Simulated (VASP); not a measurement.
# NdFeGe (P-6m2) in VASP: reference runs

Reference runs on NdFeGe: the cell as given.

All numbers are computed with VASP 6.6.1; they aren't measurements. Logs are shortened: lines on timing, memory, paths and dates and some standing lists are left out, and cuts for length are marked.

## (1) The crystal as given

It takes space group P-6m2 (No. 187, hexagonal). The conventional cell has a = 4.206 Å, b = 4.206 Å, c = 4.124 Å, α = 90.00°, β = 90.00°, γ = 120.00°. Around Nd (site symmetry -6m2) lie 6 Ge at 3.19 Å and 6 Fe at 3.19 Å. Around Ge (site symmetry -6m2) lie 3 Fe at 2.43 Å. Around Fe (site symmetry -6m2) lie 3 Ge at 2.43 Å.

The cell comes from a database or a generator and needn't be the stable form of this composition.

## (2) Single point, PBE, collinear spin, ferromagnetic start

INCAR

```
PREC = Accurate ; ENCUT = 520
EDIFF = 1E-7 ; ISMEAR = -1
SIGMA = 0.05 ; LREAL = F
LASPH = T ; NELM = 100
ALGO = Normal ; ISIF = 2
LWAVE = F ; LCHARG = F
ISPIN = 2 ; MAGMOM = 3 0 3
LORBIT = 11 ; LMAXMIX = 6
GGA = PE ; NBANDS = 29
```

KPOINTS

```
regular mesh
0
Gamma
  7 7 7
```

POSCAR

```
NdFeGe
1.0
    4.2056977327      0.0000000000      0.0000000000
   -2.1028488664      3.6422410772      0.0000000000
    0.0000000000      0.0000000000      4.1242890000
Nd Ge Fe
1 1 1
Direct
    0.6666666667      0.3333333333      0.0000000000
    0.3333333333      0.6666666667      0.5000000000
    0.0000000000      0.0000000000      0.5000000000
```

Potentials or basis: VASP PAW PBE potentials, release 64 (Nd, Ge_d, Fe).

Command:

```
> cat potpaw_PBE.64/Nd/POTCAR potpaw_PBE.64/Ge_d/POTCAR potpaw_PBE.64/Fe/POTCAR > POTCAR
> mpirun -np 1 vasp_std > vasp.out
```

OUTCAR:

```text
PREC = Accurate
   ENCUT = 520
   EDIFF = 1E-7
   ISMEAR = -1
   LREAL = F
   LASPH = T
   NELM = 100
   ISIF = 2
   ISPIN = 2
   LORBIT = 11
   GGA = PE

 ion  position               nearest neighbor table
   1  0.667  0.333  0.000-   2 3.19   2 3.19   3 3.19   3 3.19   2 3.19   2 3.19   3 3.19   3 3.19
                             3 3.19   3 3.19   2 3.19   2 3.19
   2  0.333  0.667  0.500-   3 2.43   3 2.43   3 2.43   1 3.19   1 3.19   1 3.19   1 3.19   1 3.19
                             1 3.19
   3  0.000  0.000  0.500-   2 2.43   2 2.43   2 2.43   1 3.19   1 3.19   1 3.19   1 3.19   1 3.19
                             1 3.19

  LATTYP: Found a hexagonal cell.
 ALAT       =     4.2056977327
 C/A-ratio  =     0.9806432279

  Lattice vectors:

 A1 = (   4.2056977327,   0.0000000000,   0.0000000000)
 A2 = (  -2.1028488664,   3.6422410772,   0.0000000000)
 A3 = (   0.0000000000,   0.0000000000,   4.1242890000)

Analysis of symmetry for initial positions (statically):
=====================================================================
 Subroutine PRICEL returns:
 Original cell was already a primitive cell.

 Routine SETGRP: Setting up the symmetry group for a
 hexagonal supercell.

 Subroutine GETGRP returns: Found 12 space group operations
 (whereof 12 operations were pure point group operations)
 out of a pool of 24 trial point group operations.

The static configuration has the point symmetry D_3h.

Analysis of symmetry for dynamics (positions and initial velocities):
=====================================================================
 Subroutine PRICEL returns:
 Original cell was already a primitive cell.

 Routine SETGRP: Setting up the symmetry group for a
 hexagonal supercell.

 Subroutine GETGRP returns: Found 12 space group operations
 (whereof 12 operations were pure point group operations)
 out of a pool of 24 trial point group operations.

The dynamic configuration has the point symmetry D_3h.

Analysis of structural, dynamic, and magnetic symmetry:
=====================================================================
 Subroutine PRICEL returns:
 Original cell was already a primitive cell.

 Routine SETGRP: Setting up the symmetry group for a
 hexagonal supercell.

 Subroutine GETGRP returns: Found 12 space group operations
 (whereof 12 operations were pure point group operations)
 out of a pool of 24 trial point group operations.

The overall configuration has the point symmetry D_3h.

 Subroutine INISYM returns: Found 12 space group operations
 (whereof 12 operations are pure point group operations),
 and found     1 'primitive' translations

----------------------------------------------------------------------------------------

                                     Primitive cell

  volume of cell :      63.1765

  direct lattice vectors                    reciprocal lattice vectors
     4.205697733  0.000000000  0.000000000     0.237772675  0.137278118  0.000000000
    -2.102848866  3.642241077  0.000000000     0.000000000  0.274556236  0.000000000
     0.000000000  0.000000000  4.124289000     0.000000000  0.000000000  0.242466035

  length of vectors
     4.205697733  4.205697733  4.124289000     0.274556236  0.274556236  0.242466035

  position of ions in fractional coordinates (direct lattice)
     0.666666667  0.333333333  0.000000000
     0.333333333  0.666666667  0.500000000
     0.000000000  0.000000000  0.500000000

  ion indices of the primitive-cell ions
   primitive index   ion index
                 1           1
                 2           2
                 3           3

----------------------------------------------------------------------------------------

 KPOINTS: regular mesh

Automatic generation of k-mesh.
 Grid dimensions read from file:
 generate k-points for:    7    7    7

 Generating k-lattice:

  Cartesian coordinates                     Fractional coordinates (reciprocal lattice)
     0.033967525  0.019611160  0.000000000     0.142857143  0.000000000  0.000000000
     0.000000000  0.039222319  0.000000000     0.000000000  0.142857143  0.000000000
     0.000000000  0.000000000  0.034638005     0.000000000  0.000000000  0.142857143

  Length of vectors
     0.039222319  0.039222319  0.034638005

  Shift w.r.t. Gamma in fractional coordinates (k-lattice)
     0.000000000  0.000000000  0.000000000

 Subroutine IBZKPT returns following result:
 ===========================================

 Found     32 irreducible k-points:

 Following reciprocal coordinates:
            Coordinates               Weight
  0.000000  0.000000  0.000000      1.000000
  0.142857  0.000000  0.000000      6.000000
  0.285714  0.000000  0.000000      6.000000
  0.428571 -0.000000  0.000000      6.000000
  0.142857  0.142857  0.000000      6.000000
  0.285714  0.142857  0.000000     12.000000
[... 16 lines left out ...]
  0.428571  0.142857  0.285714     12.000000
  0.285714  0.285714  0.285714     12.000000
 [... further k-points ...]
   k-points           NKPTS =     32   k-points in BZ     NKDIM =     32   number of bands    NBANDS=     29
   number of dos      NEDOS =    301   number of ions     NIONS =      3
   total plane-waves  NPLWV =  32768
   dimension x,y,z NGX =    32 NGY =   32 NGZ =   32
   dimension x,y,z NGXF=    64 NGYF=   64 NGZF=   64
   ions per type =               1   1   1
   NGX,Y,Z   is equivalent  to a cutoff of  12.65, 12.65, 12.90 a.u.
   NGXF,Y,Z  is equivalent  to a cutoff of  25.30, 25.30, 25.80 a.u.
 SYSTEM =  unknown system
   PREC   = accura    normal or accurate (medium, high low for compatibility)
   ISTART =      0    job   : 0-new  1-cont  2-samecut
   ICHARG =      2    charge: 1-file 2-atom 10-const
   ISPIN  =      2    spin polarized calculation?
   LNONCOLLINEAR =      F non collinear calculations
   LSORBIT =      F    spin-orbit coupling
   LASPH  =      T    aspherical Exc in radial PAW
   ENCUT  =  520.0 eV  38.22 Ry    6.18 a.u.   7.82  7.82  7.67*2*pi/ulx,y,z
   NELM   =    100;   NELMIN=  2; NELMDL= -5     # of ELM steps
   EDIFF  = 0.1E-06   stopping-criterion for ELM
   LREAL  =      F    real-space projection
   EDIFFG = 0.1E-05   stopping-criterion for IOM
   NSW    =      0    number of steps for IOM
   IBRION =     -1    ionic relax: 0-MD 1-quasi-New 2-CG
   NFREE  =      0    steps in history (QN), initial steepest desc. (CG)
   ISIF   =      2    stress and relaxation
   ISYM   =      2    0-nonsym 1-usesym 2-fastsym
   POTIM  = 0.5000    time-step for ionic-motion
   TEBEG  =    0.0;   TEEND  =   0.0 temperature during run
   PSTRESS=    0.0 pullay stress
   NELECT =      36.0000    total number of electrons
   NUPDOWN=      -1.0000    fix difference up-down
   EMIN   =  10.00;   EMAX   =-10.00  energy-range for DOS
   EFERMI =   0.00;   METHOD = LEGACY
   ISMEAR =    -1;   SIGMA  =   0.05  broadening in eV -4-tet -1-fermi 0-gaus
   EFERMI_NEDOS =   21; number of points for ismear=-14 and -15
   IALGO  =     38    algorithm
   IMIX   =      4    mixing-type and parameters
     AMIX     =   0.40;   BMIX     =  1.00
     AMIX_MAG =   1.60;   BMIX_MAG =  1.00
  volume/ion in A,a.u.               =      21.06       142.11
  Fermi-wavevector in a.u.,A,eV,Ry     =   1.357241  2.564814 25.063344  1.842104
  Thomas-Fermi vector in A             =   2.484176
   LORBIT       =     11    0 simple, 1 ext, 2 COOP (PROOUT), +10 PAW based schemes
   GGA     = PE    functional components
   LHFCALC =     F    Hartree Fock is set to
   AEXX    =    0.0000 exact exchange contribution
   IVDW    =     0    specifies the selected vdW correction
   LEPSILON=     F    determine dielectric tensor
   LRPA    =     F    only Hartree local field effects (RPA)
 spin polarized calculation
  energy-cutoff  :      520.00
  volume of cell :       63.18
 maximum number of plane-waves:      1722
 NGX is ok and might be reduce to    32
   NGX = 15   NGY = 15   NGZ = 15

 number of electron      35.9999985 magnetization       5.1664127

 Free energy of the ion-electron system (eV)
  ---------------------------------------------------
  ext. energy  EPLUGINS =         0.00000000
  ---------------------------------------------------
  free energy    TOTEN  =       -20.23824884 eV

  energy without entropy =      -20.18047881  energy(sigma->0) =      -20.20936382

 E-fermi :   5.2781     XC(G=0): -10.9575

 val. band max:        5.2765131141   @ k =   0.0000   0.0000   0.0000
 cond. band min:       5.2940734346   @ k =   0.4286   0.1429   0.4286
 fundamental gap:      0.0175603205
 Fermi energy:         5.2780818724

 spin component 1

 k-point     1 :       0.0000    0.0000    0.0000
  band No.  band energies     occupation
      1     -31.7541      1.00000
      2     -18.5266      1.00000
      3     -18.4956      1.00000
      4     -18.4956      1.00000
      5     -18.4470      1.00000
      6     -18.4470      1.00000
[... 21 lines left out ...]
     28       9.0749      0.00000
     29       9.0749      0.00000

 k-point     2 :       0.1429    0.0000    0.0000
  band No.  band energies     occupation
      1     -31.7509      1.00000
      2     -18.5261      1.00000
      3     -18.4963      1.00000
      4     -18.4957      1.00000
      5     -18.4475      1.00000
      6     -18.4466      1.00000
[... 21 lines left out ...]
     28       9.0663      0.00000
     29       9.7225      0.00000

 k-point     3 :       0.2857    0.0000    0.0000
  band No.  band energies     occupation
      1     -31.7440      1.00000
      2     -18.5250      1.00000
      3     -18.4978      1.00000
      4     -18.4960      1.00000
      5     -18.4484      1.00000
      6     -18.4457      1.00000
[... 638 lines left out ...]
      5     -18.4499      1.00000
      6     -18.4452      1.00000
[... 21 lines left out ...]
     28       9.7988      0.00000
     29       9.9779      0.00000

 k-point    24 :       0.2857    0.2857    0.2857
  band No.  band energies     occupation
      1     -31.7299      1.00000
      2     -18.5208      1.00000
      3     -18.4990      1.00000
      4     -18.4977      1.00000
      5     -18.4492      1.00000
      6     -18.4460      1.00000
[... 21 lines left out ...]
     28       9.8804      0.00000
     29      10.1261      0.00000

 [... further k-points ...]

 spin component 2

 k-point     1 :       0.0000    0.0000    0.0000
  band No.  band energies     occupation
      1     -30.3042      1.00000
      2     -18.5271      1.00000
      3     -18.5027      1.00000
      4     -18.5027      1.00000
      5     -18.4597      1.00000
      6     -18.4597      1.00000
[... 21 lines left out ...]
     28       9.6908      0.00000
     29       9.6908      0.00000

 k-point     2 :       0.1429    0.0000    0.0000
  band No.  band energies     occupation
      1     -30.3005      1.00000
      2     -18.5265      1.00000
      3     -18.5033      1.00000
      4     -18.5028      1.00000
      5     -18.4601      1.00000
      6     -18.4593      1.00000
[... 21 lines left out ...]
     28       9.7068      0.00000
     29      10.4198      0.00000

 k-point     3 :       0.2857    0.0000    0.0000
  band No.  band energies     occupation
      1     -30.2922      1.00000
      2     -18.5254      1.00000
      3     -18.5047      1.00000
      4     -18.5031      1.00000
      5     -18.4611      1.00000
      6     -18.4585      1.00000
[... 638 lines left out ...]
      5     -18.4625      1.00000
      6     -18.4580      1.00000
[... 21 lines left out ...]
     28      10.3304      0.00000
     29      10.5811      0.00000

 k-point    24 :       0.2857    0.2857    0.2857
  band No.  band energies     occupation
      1     -30.2754      1.00000
      2     -18.5214      1.00000
      3     -18.5058      1.00000
      4     -18.5045      1.00000
      5     -18.4618      1.00000
      6     -18.4589      1.00000
[... 21 lines left out ...]
     28      10.4584      0.00000
     29      10.7113      0.00000

 [... further k-points ...]
[... 5 lines left out ...]
  --------------------------------------------------------------------------------------
  -------------------------------------------------------------------------------------
  Total       -0.4547091     -0.4547091     -0.9481755      0.0000000      0.0000000     -0.0000000
  in kB      -11.5315700    -11.5315700    -24.0460339      0.0000000      0.0000000     -0.0000000
  external PRESSURE =     -15.7030579 kB  Pullay stress =       0.0000000 kB

 VOLUME and BASIS-vectors are now :
 -----------------------------------------------------------------------------
  energy-cutoff  :      520.00
  volume of cell :       63.18
      direct lattice vectors                 reciprocal lattice vectors
     4.205697733  0.000000000  0.000000000     0.237772675  0.137278118  0.000000000
    -2.102848866  3.642241077  0.000000000     0.000000000  0.274556236  0.000000000
     0.000000000  0.000000000  4.124289000     0.000000000  0.000000000  0.242466035

 POSITION                                       TOTAL-FORCE (eV/Angst)
 -----------------------------------------------------------------------------------
      2.10285      1.21408      0.00000        -0.000000      0.000000      0.000000
     -0.00000      2.42816      2.06214        -0.000000     -0.000000      0.000000
      0.00000      0.00000      2.06214         0.000000      0.000000      0.000000
 -----------------------------------------------------------------------------------
    total drift:                               -0.000000      0.000000     -0.000000

  FREE ENERGIE OF THE ION-ELECTRON SYSTEM (eV)
  ---------------------------------------------------
  free  energy   TOTEN  =       -20.2382488429 eV

  energy  without entropy=      -20.1804788063  energy(sigma->0) =      -20.20936382

 total charge

# of ion       s       p       d       f       tot
--------------------------------------------------
    1        1.991   5.425   0.479   3.225  11.120
    2        1.133   1.303  10.021   0.000  12.457
    3        0.451   0.356   6.308   0.000   7.115
--------------------------------------------------
tot          3.575   7.084  16.808   3.225  30.692

 magnetization (x)

# of ion       s       p       d       f       tot
--------------------------------------------------
    1       -0.015  -0.115   0.016   3.116   3.001
    2       -0.007  -0.044   0.003   0.000  -0.047
    3        0.023   0.044   1.813   0.000   1.880
--------------------------------------------------
tot          0.001  -0.114   1.832   3.116   4.834
```

Wall time 99 s (1 thread of Intel Xeon 6975P-C (Granite Rapids), shared host); peak memory 0.27 GiB.

What came out:

```
Free energy                                           : -20.2382 eV
Pressure                                              : -1.6 GPa
Band gap on the k mesh                                : none (metal or under the smearing width)
Net moment                                            : 5.17 μB per cell
Site moments                                          : Nd +3.00; Ge -0.05; Fe +1.88 μB
Valence electrons inside the program's atomic spheres : Nd 11.12; Ge 12.46; Fe 7.12
```

Stress tensor (GPa, compression positive):
```
-1.15  0.00  0.00
 0.00 -1.15  0.00
 0.00  0.00 -2.40
```

Caveat: the magnetic or orbital state may not be the lowest; spin-orbit coupling is left out, which moves the levels of the heavy elements; without U or exact exchange the f levels are misplaced, which can close gaps and shift moments and volumes. The state reached can hang on the start; a lower one may exist.
